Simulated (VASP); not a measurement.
# Ag3Au (Pm-3m) in VASP: further runs, part 2 of 2

VASP 6.6.1.

## 4. Single point, r2SCAN

This run uses another cell than the first one, of 18.67 Å³/atom.

POSCAR reads:

```
Ag3Au
1.0
    4.2114028768      0.0000000000      0.0000000000
    0.0000000000      4.2114028768      0.0000000000
    0.0000000000      0.0000000000      4.2114028768
Ag Au
3 1
Direct
    0.5000000000      0.0000000000      0.5000000000
    0.0000000000      0.5000000000      0.5000000000
    0.5000000000      0.5000000000      0.0000000000
    0.0000000000      0.0000000000      0.0000000000
```

INCAR.step1 reads:

```
ALGO     = Normal         # electronic algorithm
EDIFF    = 1E-4           # SCF threshold, eV
ENCUT    = 520            # plane-wave cutoff, eV
GGA      = PE             # functional
ISMEAR   = 1              # smearing method
LASPH    = T              # aspherical terms in the spheres
LCHARG   = F              # write CHGCAR
LREAL    = F              # projectors in reciprocal space
LWAVE    = T              # write WAVECAR
NBANDS   = 30             # bands
NELM     = 80             # most SCF steps
PREC     = Accurate       # precision mode
SIGMA    = 0.1            # smearing width, eV
```

INCAR.step2 reads:

```
ALGO     = Normal         # electronic algorithm
EDIFF    = 1E-6           # SCF threshold, eV
ENCUT    = 520            # plane-wave cutoff, eV
ISIF     = 2              # what is computed and relaxed
ISMEAR   = 1              # smearing method
ISTART   = 1            
LASPH    = T              # aspherical terms in the spheres
LCHARG   = F              # write CHGCAR
LMIXTAU  = T            
LREAL    = F              # projectors in reciprocal space
LWAVE    = F              # write WAVECAR
METAGGA  = R2SCAN         # meta-GGA
NBANDS   = 30             # bands
NELM     = 80             # most SCF steps
PREC     = Accurate       # precision mode
SIGMA    = 0.1            # smearing width, eV
```

KPOINTS reads:

```
k-points
0
Gamma
  6 6 6
```

Potentials or basis: VASP PAW PBE potentials, release 64 (Ag, Au).

Run with:

```bash
$ cat potpaw_PBE.64/Ag/POTCAR potpaw_PBE.64/Au/POTCAR > POTCAR
$ cp INCAR.step1 INCAR
$ mpirun -np 1 vasp_std > vasp.out
$ cp INCAR.step2 INCAR
$ mpirun -np 1 vasp_std > vasp.out
```

OUTCAR:

```text
EDIFF = 1E-6
   ENCUT = 520
   ISIF = 2
   ISMEAR = 1
   ISTART = 1
   LASPH = T
   LREAL = F
   METAGGA = R2SCAN
   NELM = 80
   PREC = Accurate

 ion  position               nearest neighbor table
   1  0.500  0.000  0.500-   2 2.98   3 2.98   4 2.98   3 2.98   4 2.98   2 2.98   3 2.98   3 2.98
                             2 2.98   4 2.98   4 2.98   2 2.98
   2  0.000  0.500  0.500-   1 2.98   3 2.98   4 2.98   3 2.98   4 2.98   1 2.98   4 2.98   4 2.98
                             1 2.98   3 2.98   3 2.98   1 2.98
   3  0.500  0.500  0.000-   1 2.98   2 2.98   4 2.98   1 2.98   2 2.98   1 2.98   4 2.98   1 2.98
[... 858 lines left out ...]
  --------------------------------------------------------------------------------------
  -------------------------------------------------------------------------------------
  Total       -3.1274364     -3.1274364     -3.1274364      0.0000000      0.0000000     -0.0000000
  in kB      -67.0839609    -67.0839609    -67.0839609      0.0000000      0.0000000     -0.0000000
  external PRESSURE =     -67.0839609 kB  Pullay stress =       0.0000000 kB

 VOLUME and BASIS-vectors are now :
 -----------------------------------------------------------------------------
  energy-cutoff  :      520.00
  volume of cell :       74.69
      direct lattice vectors                 reciprocal lattice vectors
     4.211402877  0.000000000  0.000000000     0.237450567  0.000000000  0.000000000
     0.000000000  4.211402877  0.000000000     0.000000000  0.237450567  0.000000000
     0.000000000  0.000000000  4.211402877     0.000000000  0.000000000  0.237450567

 POSITION                                       TOTAL-FORCE (eV/Angst)
 -----------------------------------------------------------------------------------
      2.10570      0.00000      2.10570         0.000000      0.000000      0.000000
      0.00000      2.10570      2.10570         0.000000      0.000000      0.000000
      2.10570      2.10570      0.00000         0.000000      0.000000      0.000000
      0.00000      0.00000      0.00000         0.000000      0.000000      0.000000
 -----------------------------------------------------------------------------------
    total drift:                                0.000000     -0.000000     -0.000000

  FREE ENERGIE OF THE ION-ELECTRON SYSTEM (eV)
  ---------------------------------------------------
  free  energy   TOTEN  =      -114.7457241178 eV

  energy  without entropy=     -114.7438169270  energy(sigma->0) =     -114.74508839
```

OSZICAR.step1:

```text
N       E                     dE             d eps       ncg     rms          rms(c)
DAV:   1     0.290476638936E+03    0.29048E+03   -0.22546E+04  1200   0.143E+03
DAV:   2    -0.582375148621E+01   -0.29630E+03   -0.28055E+03  1266   0.323E+02
DAV:   3    -0.123892190563E+02   -0.65655E+01   -0.65112E+01  1350   0.529E+01
DAV:   4    -0.124207285176E+02   -0.31509E-01   -0.31506E-01  1302   0.366E+00
DAV:   5    -0.124210237477E+02   -0.29523E-03   -0.29523E-03  1332   0.387E-01    0.939E+00
DAV:   6    -0.115086524870E+02    0.91237E+00   -0.27429E+00  1302   0.127E+01    0.642E+00
DAV:   7    -0.114830137023E+02    0.25639E-01   -0.44068E-02  1302   0.184E+00    0.371E+00
DAV:   8    -0.114746928157E+02    0.83209E-02   -0.80836E-03  1332   0.837E-01    0.251E-01
DAV:   9    -0.114744979630E+02    0.19485E-03   -0.72102E-04  1314   0.392E-01    0.853E-02
DAV:  10    -0.114745285136E+02   -0.30551E-04   -0.15095E-04   820   0.736E-02
   1 F= -.11474529E+02 E0= -.11473127E+02  d E =-.420542E-02
```

It took 42 s on 1 thread of Intel Xeon 6975P-C (Granite Rapids), shared host; peak memory 0.2 GiB.

Results:

```
Free energy            : -114.7457 eV
Pressure               : -6.7 GPa
Band gap on the k mesh : zero (bands 22 and 23 overlap by 2.42 eV)
```

Caveat: the PAW data sets were made with another functional, which shifts forces and pressure a little; spin-orbit coupling is left out, which moves the levels of the heavy elements.

## 5. Single point, r2SCAN

This run uses another cell than the first one, of 19.11 Å³/atom.

POSCAR reads:

```
Ag3Au
1.0
    4.2437995567      0.0000000000      0.0000000000
    0.0000000000      4.2437995567      0.0000000000
    0.0000000000      0.0000000000      4.2437995567
Ag Au
3 1
Direct
    0.5000000000      0.0000000000      0.5000000000
    0.0000000000      0.5000000000      0.5000000000
    0.5000000000      0.5000000000      0.0000000000
    0.0000000000      0.0000000000      0.0000000000
```

INCAR.step1 reads:

```
SYSTEM = Ag3Au
ALGO     = Normal         ! electronic algorithm
EDIFF    = 1E-4           ! SCF threshold, eV
ENCUT    = 520            ! plane-wave cutoff, eV
GGA      = PE             ! functional
ISMEAR   = 1              ! smearing method
LASPH    = .True.         ! aspherical terms in the spheres
LCHARG   = .False.        ! write CHGCAR
LREAL    = .False.        ! projectors in reciprocal space
LWAVE    = .True.         ! write WAVECAR
NBANDS   = 30             ! bands
NELM     = 80             ! most SCF steps
PREC     = Accurate       ! precision mode
SIGMA    = 0.1            ! smearing width, eV
```

INCAR.step2 reads:

```
SYSTEM = Ag3Au
ALGO     = Normal         ! electronic algorithm
EDIFF    = 1E-7           ! SCF threshold, eV
ENCUT    = 520            ! plane-wave cutoff, eV
ISIF     = 2              ! what is computed and relaxed
ISMEAR   = 1              ! smearing method
ISTART   = 1            
LASPH    = .True.         ! aspherical terms in the spheres
LCHARG   = .False.        ! write CHGCAR
LMIXTAU  = .True.       
LREAL    = .False.        ! projectors in reciprocal space
LWAVE    = .False.        ! write WAVECAR
METAGGA  = R2SCAN         ! meta-GGA
NBANDS   = 30             ! bands
NELM     = 80             ! most SCF steps
PREC     = Accurate       ! precision mode
SIGMA    = 0.1            ! smearing width, eV
```

KPOINTS reads:

```
k-points
0
Gamma
  6 6 6
  0 0 0
```

Run with:

```bash
$ cat potpaw_PBE.64/Ag/POTCAR potpaw_PBE.64/Au/POTCAR > POTCAR
$ cp INCAR.step1 INCAR
$ mpirun -np 1 vasp_std > vasp.out
$ cp INCAR.step2 INCAR
$ mpirun -np 1 vasp_std > vasp.out
```

It took 49 s on 1 thread of Intel Xeon 6975P-C (Granite Rapids), shared host; peak memory 0.2 GiB.

The run converged. Its results:

```yaml
Free_energy: -114.6656 eV
Pressure: -8.2 GPa
Band_gap_on_the_k_mesh: zero (bands 22 and 23 overlap by 2.45 eV)
```

Levels at points of the mesh, in eV from the Fermi level:
```csv
k point,band 20,band 21,band 22,band 23,band 24,band 25
"(0.00, 0.00, 0.00)",-2.39,-2.39,1.82,1.82,1.82,4.79
"(0.50, 0.00, 0.00)",-3.08,-2.97,-2.39,5.51,5.69,5.69
"(0.50, 0.50, 0.00)",-3.42,-1.12,-0.63,-0.63,0.01,8.49
"(0.50, 0.50, 0.50)",-2.68,-0.03,-0.03,-0.03,0.02,1.45
```

Caveat: the PAW data sets were made with another functional, which shifts forces and pressure a little; spin-orbit coupling is left out, which moves the levels of the heavy elements.

## 6. The runs side by side

| cell | gap on the mesh (eV) | pressure (GPa) |
| --- | --- | --- |
| a = 4.145 Å, 4 atoms | none | -2.7 |
| a = 4.178 Å, 4 atoms | none | -4.9 |
| a = 4.211 Å, 4 atoms | none | -6.7 |
| a = 4.244 Å, 4 atoms | none | -8.2 |

Alike in all rows: task single point; level r2SCAN; potentials or basis VASP PAW PBE potentials, release 64 (Ag, Au); no spin polarisation; k mesh 6 × 6 × 6; cutoff (eV) 520; smearing methfessel-paxton 0.1 eV.

Caveats: the PAW data sets were made with another functional, which shifts forces and pressure a little; spin-orbit coupling is left out, which moves the levels of the heavy elements.

Total energies depend on the potentials used, so only differences within one code and one set of settings carry meaning.
